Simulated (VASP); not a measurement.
# ZnFe (P4/mmm) in VASP: single point with PBEsol

Aim: the single point of ZnFe with PBEsol.

All numbers are computed with VASP 6.6.1; they aren't measurements. Logs are shortened: lines on timing, memory, paths and dates and some standing lists are left out, and cuts for length are marked.

### 1 The cell of the first run

Symmetry: P4/mmm, No. 123, tetragonal system. The conventional cell has a = 2.523 Å, b = 2.523 Å, c = 3.774 Å, α = 90.00°, β = 90.00°, γ = 90.00°. Fe (site symmetry 4/mmm) has 4 Fe at 2.52 Å and 8 Zn at 2.60 Å within 3.3 Å. Zn (site symmetry 4/mmm) has 4 Zn at 2.52 Å and 8 Fe at 2.60 Å within 3.3 Å.

### 2 Single point, PBEsol, collinear spin, ferromagnetic start

File INCAR:

```
SYSTEM = ZnFe
PREC = Accurate ; ENCUT = 520
EDIFF = 1E-6 ; ISMEAR = 0
SIGMA = 0.1 ; LREAL = .FALSE.
LASPH = .TRUE. ; NELM = 150
ALGO = Normal ; ISIF = 2
LWAVE = .FALSE. ; LCHARG = .FALSE.
ISPIN = 2 ; MAGMOM = 2.49 0
LORBIT = 11 ; LMAXMIX = 4
GGA = PS ; NBANDS = 21
```

File KPOINTS:

```
regular mesh
0
G
  16 16 12
  0 0 0
```

File POSCAR:

```
ZnFe
1.0
    2.5234146657      0.0000000000      0.0000000000
    0.0000000000      2.5234146657      0.0000000000
    0.0000000000      0.0000000000      3.7735033065
Fe Zn
1 1
Direct
    0.0000000000      0.0000000000      0.0000000000
    0.5000000000      0.5000000000      0.5000000000
```

Potentials or basis: VASP PAW PBE potentials, release 64 (Fe, Zn).

The run is started by

```
$ cat potpaw_PBE.64/Fe/POTCAR potpaw_PBE.64/Zn/POTCAR > POTCAR
$ mpirun -np 1 vasp_std > vasp.out
```

OUTCAR:

```text
SYSTEM = ZnFe
   PREC = Accurate
   ENCUT = 520
   EDIFF = 1E-6
   ISMEAR = 0
   LREAL = .FALSE.
   LASPH = .TRUE.
   NELM = 150
   ISIF = 2
   ISPIN = 2
   LORBIT = 11
   GGA = PS

 ion  position               nearest neighbor table
   1  0.000  0.000  0.000-   2 2.60   2 2.60   2 2.60   2 2.60   2 2.60   2 2.60   2 2.60   2 2.60

   2  0.500  0.500  0.500-   1 2.60   1 2.60   1 2.60   1 2.60   1 2.60   1 2.60   1 2.60   1 2.60

  LATTYP: Found a simple tetragonal cell.
 ALAT       =     2.5234146657
 C/A-ratio  =     1.4953956469

  Lattice vectors:

 A1 = (   2.5234146657,   0.0000000000,   0.0000000000)
 A2 = (   0.0000000000,   2.5234146657,   0.0000000000)
 A3 = (   0.0000000000,   0.0000000000,   3.7735033065)

Analysis of symmetry for initial positions (statically):
=====================================================================
 Subroutine PRICEL returns:
 Original cell was already a primitive cell.

 Routine SETGRP: Setting up the symmetry group for a
 simple tetragonal supercell.

 Subroutine GETGRP returns: Found 16 space group operations
 (whereof 16 operations were pure point group operations)
 out of a pool of 16 trial point group operations.

The static configuration has the point symmetry D_4h.

Analysis of symmetry for dynamics (positions and initial velocities):
=====================================================================
 Subroutine PRICEL returns:
 Original cell was already a primitive cell.

 Routine SETGRP: Setting up the symmetry group for a
 simple tetragonal supercell.

 Subroutine GETGRP returns: Found 16 space group operations
 (whereof 16 operations were pure point group operations)
 out of a pool of 16 trial point group operations.

The dynamic configuration has the point symmetry D_4h.

Analysis of structural, dynamic, and magnetic symmetry:
=====================================================================
 Subroutine PRICEL returns:
 Original cell was already a primitive cell.

 Routine SETGRP: Setting up the symmetry group for a
 simple tetragonal supercell.

 Subroutine GETGRP returns: Found 16 space group operations
 (whereof 16 operations were pure point group operations)
 out of a pool of 16 trial point group operations.

The overall configuration has the point symmetry D_4h.

 Subroutine INISYM returns: Found 16 space group operations
 (whereof 16 operations are pure point group operations),
 and found     1 'primitive' translations

----------------------------------------------------------------------------------------

                                     Primitive cell

  volume of cell :      24.0282

  direct lattice vectors                    reciprocal lattice vectors
     2.523414666  0.000000000  0.000000000     0.396288416  0.000000000  0.000000000
     0.000000000  2.523414666  0.000000000     0.000000000  0.396288416  0.000000000
     0.000000000  0.000000000  3.773503306     0.000000000  0.000000000  0.265005730

  length of vectors
     2.523414666  2.523414666  3.773503306     0.396288416  0.396288416  0.265005730

  position of ions in fractional coordinates (direct lattice)
     0.000000000  0.000000000  0.000000000
     0.500000000  0.500000000  0.500000000

  ion indices of the primitive-cell ions
   primitive index   ion index
                 1           1
                 2           2

----------------------------------------------------------------------------------------

 KPOINTS: regular mesh

Automatic generation of k-mesh.
 Grid dimensions read from file:
 generate k-points for:   16   16   12

 Generating k-lattice:

  Cartesian coordinates                     Fractional coordinates (reciprocal lattice)
     0.024768026  0.000000000  0.000000000     0.062500000  0.000000000  0.000000000
     0.000000000  0.024768026  0.000000000     0.000000000  0.062500000  0.000000000
     0.000000000  0.000000000  0.022083811     0.000000000  0.000000000  0.083333333

  Length of vectors
     0.024768026  0.024768026  0.022083811

  Shift w.r.t. Gamma in fractional coordinates (k-lattice)
     0.000000000  0.000000000  0.000000000

 Subroutine IBZKPT returns following result:
 ===========================================

 Found    315 irreducible k-points:

 Following reciprocal coordinates:
            Coordinates               Weight
  0.000000  0.000000  0.000000      1.000000
  0.062500  0.000000  0.000000      4.000000
  0.125000  0.000000  0.000000      4.000000
  0.187500  0.000000  0.000000      4.000000
  0.250000  0.000000  0.000000      4.000000
  0.312500  0.000000  0.000000      4.000000
[... 16 lines left out ...]
  0.437500  0.125000  0.000000      8.000000
  0.500000  0.125000  0.000000      4.000000
 [... further k-points ...]
   k-points           NKPTS =    315   k-points in BZ     NKDIM =    315   number of bands    NBANDS=     21
   number of dos      NEDOS =    301   number of ions     NIONS =      2
   total plane-waves  NPLWV =  11200
   dimension x,y,z NGX =    20 NGY =   20 NGZ =   28
   dimension x,y,z NGXF=    40 NGYF=   40 NGZF=   56
   ions per type =               1   1
   NGX,Y,Z   is equivalent  to a cutoff of  13.18, 13.18, 12.34 a.u.
   NGXF,Y,Z  is equivalent  to a cutoff of  26.35, 26.35, 24.67 a.u.
 SYSTEM =  ZnFe
   PREC   = accura    normal or accurate (medium, high low for compatibility)
   ISTART =      0    job   : 0-new  1-cont  2-samecut
   ICHARG =      2    charge: 1-file 2-atom 10-const
   ISPIN  =      2    spin polarized calculation?
   LNONCOLLINEAR =      F non collinear calculations
   LSORBIT =      F    spin-orbit coupling
   LASPH  =      T    aspherical Exc in radial PAW
   ENCUT  =  520.0 eV  38.22 Ry    6.18 a.u.   4.69  4.69  7.02*2*pi/ulx,y,z
   NELM   =    150;   NELMIN=  2; NELMDL= -5     # of ELM steps
   EDIFF  = 0.1E-05   stopping-criterion for ELM
   LREAL  =      F    real-space projection
   EDIFFG = 0.1E-04   stopping-criterion for IOM
   NSW    =      0    number of steps for IOM
   IBRION =     -1    ionic relax: 0-MD 1-quasi-New 2-CG
   NFREE  =      0    steps in history (QN), initial steepest desc. (CG)
   ISIF   =      2    stress and relaxation
   ISYM   =      2    0-nonsym 1-usesym 2-fastsym
   POTIM  = 0.5000    time-step for ionic-motion
   TEBEG  =    0.0;   TEEND  =   0.0 temperature during run
   PSTRESS=    0.0 pullay stress
   NELECT =      20.0000    total number of electrons
   NUPDOWN=      -1.0000    fix difference up-down
   EMIN   =  10.00;   EMAX   =-10.00  energy-range for DOS
   EFERMI =   0.00;   METHOD = LEGACY
   ISMEAR =     0;   SIGMA  =   0.10  broadening in eV -4-tet -1-fermi 0-gaus
   EFERMI_NEDOS =   21; number of points for ismear=-14 and -15
   IALGO  =     38    algorithm
   IMIX   =      4    mixing-type and parameters
     AMIX     =   0.40;   BMIX     =  1.00
     AMIX_MAG =   1.60;   BMIX_MAG =  1.00
  volume/ion in A,a.u.               =      12.01        81.08
  Fermi-wavevector in a.u.,A,eV,Ry     =   1.539965  2.910112 32.266108  2.371492
  Thomas-Fermi vector in A             =   2.646119
   LORBIT       =     11    0 simple, 1 ext, 2 COOP (PROOUT), +10 PAW based schemes
   GGA     = PS    functional components
   LHFCALC =     F    Hartree Fock is set to
   AEXX    =    0.0000 exact exchange contribution
   IVDW    =     0    specifies the selected vdW correction
   LEPSILON=     F    determine dielectric tensor
   LRPA    =     F    only Hartree local field effects (RPA)
 spin polarized calculation
 Gauss-broadening in eV      SIGMA  =   0.10
  energy-cutoff  :      520.00
  volume of cell :       24.03
 maximum number of plane-waves:       670
 NGX is ok and might be reduce to    20
   NGX =  9   NGY =  9   NGZ = 15

 number of electron      20.0000013 magnetization       2.2577605

 Free energy of the ion-electron system (eV)
  ---------------------------------------------------
  ext. energy  EPLUGINS =         0.00000000
  ---------------------------------------------------
  free energy    TOTEN  =       -10.52469863 eV

  energy without entropy =      -10.52050378  energy(sigma->0) =      -10.52260121

 E-fermi :   4.8132     XC(G=0): -12.9718

 val. band max:        4.8127835469   @ k =   0.5000   0.4375   0.5000
 cond. band min:       4.8141663378   @ k =   0.4375   0.3125   0.0833
 fundamental gap:      0.0013827909
 Fermi energy:         4.8131603886

 spin component 1

 k-point     1 :       0.0000    0.0000    0.0000
  band No.  band energies     occupation
      1      -5.5814      1.00000
      2      -3.3695      1.00000
      3      -3.1792      1.00000
      4      -2.2171      1.00000
      5      -2.2171      1.00000
      6      -1.9350      1.00000
[... 13 lines left out ...]
     20      29.3040      0.00000
     21      29.3040      0.00000
[... 529 lines left out ...]
 k-point    24 :       0.5000    0.1250    0.0000
  band No.  band energies     occupation
      1      -2.9486      1.00000
      2      -2.9408      1.00000
      3      -2.6445      1.00000
      4      -2.4918      1.00000
      5      -2.2569      1.00000
      6       0.2252      1.00000
[... 13 lines left out ...]
     20      29.2462      0.00000
     21      30.3125      0.00000

 [... further k-points ...]

 spin component 2

 k-point     1 :       0.0000    0.0000    0.0000
  band No.  band energies     occupation
      1      -5.5112      1.00000
      2      -3.3811      1.00000
      3      -3.1450      1.00000
      4      -2.1798      1.00000
      5      -2.1798      1.00000
      6      -1.9196      1.00000
[... 13 lines left out ...]
     20      29.6894      0.00000
     21      29.6894      0.00000
[... 529 lines left out ...]
 k-point    24 :       0.5000    0.1250    0.0000
  band No.  band energies     occupation
      1      -2.9649      1.00000
      2      -2.9239      1.00000
      3      -2.6178      1.00000
      4      -2.4879      1.00000
      5      -2.2180      1.00000
      6       0.6569      1.00000
[... 13 lines left out ...]
     20      29.2326      0.00000
     21      30.7431      0.00000

 [... further k-points ...]
[... 5 lines left out ...]
  --------------------------------------------------------------------------------------
  -------------------------------------------------------------------------------------
  Total        0.0793882      0.0793882      0.0723959      0.0000000     -0.0000000      0.0000000
  in kB        5.2935224      5.2935224      4.8272833      0.0000000     -0.0000000      0.0000000
  external PRESSURE =       5.1381094 kB  Pullay stress =       0.0000000 kB

 VOLUME and BASIS-vectors are now :
 -----------------------------------------------------------------------------
  energy-cutoff  :      520.00
  volume of cell :       24.03
      direct lattice vectors                 reciprocal lattice vectors
     2.523414666  0.000000000  0.000000000     0.396288416  0.000000000  0.000000000
     0.000000000  2.523414666  0.000000000     0.000000000  0.396288416  0.000000000
     0.000000000  0.000000000  3.773503306     0.000000000  0.000000000  0.265005730

 POSITION                                       TOTAL-FORCE (eV/Angst)
 -----------------------------------------------------------------------------------
      0.00000      0.00000      0.00000         0.000000      0.000000      0.000000
      1.26171      1.26171      1.88675         0.000000      0.000000      0.000000
 -----------------------------------------------------------------------------------
    total drift:                               -0.000000      0.000000      0.000000

  FREE ENERGIE OF THE ION-ELECTRON SYSTEM (eV)
  ---------------------------------------------------
  free  energy   TOTEN  =       -10.5246986348 eV

  energy  without entropy=      -10.5205037769  energy(sigma->0) =      -10.52260121

 total charge

# of ion       s       p       d       tot
------------------------------------------
    1        0.431   0.476   6.268   7.175
    2        0.638   0.632   9.735  11.005
--------------------------------------------------
tot          1.069   1.109  16.003  18.181

 magnetization (x)

# of ion       s       p       d       tot
------------------------------------------
    1        0.012   0.003   2.302   2.317
    2       -0.020  -0.060   0.020  -0.059
--------------------------------------------------
tot         -0.007  -0.057   2.322   2.258
```

Wall time 2.8 min (1 thread of AMD EPYC 7R13 (Zen 3), shared host); peak memory 0.31 GiB.

Results:

| Property | Result |
| --- | --- |
| Free energy | -10.5247 eV |
| Pressure | 0.5 GPa |
| Net moment | 2.26 μB per cell |
| Site moments | Fe +2.32; Zn -0.06 μB |
| Valence electrons inside the program's atomic spheres | Fe 7.17; Zn 11.01 |

Levels at points of the mesh, in eV from the Fermi level:
Spin up:
| k point | band 8 | band 9 | band 10 | band 11 | band 12 | band 13 | band 14 | band 15 |
| --- | --- | --- | --- | --- | --- | --- | --- | --- |
| (0.00, 0.00, 0.00) | -3.35 | -1.39 | -1.39 | -1.06 | -0.24 | 5.63 | 12.69 | 12.69 |
| (0.50, 0.00, 0.00) | -3.25 | -3.06 | -2.02 | -1.37 | 0.92 | 8.12 | 8.38 | 8.48 |
| (0.50, 0.50, 0.00) | -2.34 | -1.62 | 0.13 | 0.80 | 0.80 | 6.08 | 7.22 | 10.35 |
| (0.00, 0.00, 0.50) | -3.44 | -2.46 | -1.63 | -1.63 | -1.07 | 15.25 | 15.57 | 15.57 |
| (0.50, 0.00, 0.50) | -2.50 | -1.90 | -1.37 | -1.33 | -1.32 | 2.38 | 4.24 | 18.32 |
| (0.50, 0.50, 0.50) | -3.64 | -1.48 | 0.13 | 4.94 | 4.94 | 5.87 | 5.90 | 5.90 |
Spin down:
```
           k point  band 6  band 7  band 8  band 9  band 10  band 11  band 12  band 13
(0.00, 0.00, 0.00)   -6.73   -1.89   -1.84   -0.12     1.00     1.00     1.86     6.53
(0.50, 0.00, 0.00)   -4.73   -3.22   -2.07   -1.38     0.68     1.07     2.72     8.49
(0.50, 0.50, 0.00)   -2.49   -0.30   -0.30    0.23     0.86     0.86     2.09     6.94
(0.00, 0.00, 0.50)   -6.73   -6.51   -1.91   -0.57     0.72     0.72     1.85    15.31
(0.50, 0.00, 0.50)   -3.55   -2.50   -1.67   -1.23     0.58     0.80     1.10     3.71
(0.50, 0.50, 0.50)   -2.78   -2.09   -2.09    0.63     2.09     5.67     5.67     5.74
```

Caveat: the PAW data sets were made with another functional, which shifts forces and pressure a little.
